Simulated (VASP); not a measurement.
Input of a VASP 6.6.1 run:

Contents of INCAR:

```
ALGO     = Fast           # electronic algorithm
DIPOL    = 0.5 0.5 0.391
EDIFF    = 1E-6           # SCF threshold, eV
ENCUT    = 520            # plane-wave cutoff, eV
GGA      = PE             # functional
IDIPOL   = 3            
ISIF     = 2              # what is computed and relaxed
ISMEAR   = 0              # smearing method
IVDW     = 12             # dispersion correction
LASPH    = T              # aspherical terms in the spheres
LCHARG   = F              # write CHGCAR
LDIPOL   = T            
LREAL    = F              # projectors in reciprocal space
LWAVE    = F              # write WAVECAR
NBANDS   = 35             # bands
NELM     = 100            # most SCF steps
PREC     = Accurate       # precision mode
SIGMA    = 0.05           # smearing width, eV
```

Contents of KPOINTS:

```
k-points
0
Gamma
  7 7 1
```

The input POSCAR:

```
HgBr2
1.0
    4.1184500097     -0.0015195107      0.0000000000
    1.6770929242      3.7615146038      0.0000000000
    0.0000000000      0.0000000000     24.1955203604
Br Hg
4 2
Direct
    0.4314356884      0.4314356884      0.1859848407
    0.8927691969      0.8927691969      0.3243476504
    0.8927691969      1.3927691969      0.4578434361
    0.4314356884      0.9314356884      0.5962062458
    0.1620999169      0.1620999169      0.2551664228
    1.1621049684      1.6621049684      0.5270250182
```

Potentials or basis: VASP PAW PBE potentials, release 64 (Br, Hg).

Run with:

```console
$ cat potpaw_PBE.64/Br/POTCAR potpaw_PBE.64/Hg/POTCAR > POTCAR
$ mpirun -np 1 vasp_std > vasp.out
```

Question: Estimate the band gap on the k mesh.

Answer: 2.45 eV, direct.

Question: Estimate the dispersion energy per atom.

Answer: -0.210 eV.

Question: Predict the largest force.

Answer: 0.085 eV/Å.

Forces in eV/Å, atoms in the order of the input:
```
Br   0.043  0.030 -0.052
Br  -0.034 -0.032  0.071
Br  -0.034 -0.032 -0.071
Br   0.043  0.030  0.052
Hg  -0.009  0.002  0.014
Hg  -0.010  0.002 -0.014
```

Caveat: spin-orbit coupling is left out, which moves the levels of the heavy elements.

Cost: the PBE+D3(BJ) single point behind this (6 atoms in its input) took 4.7 min on one MPI rank of Intel Xeon Platinum 8488C (Sapphire Rapids). The host was shared with other jobs.
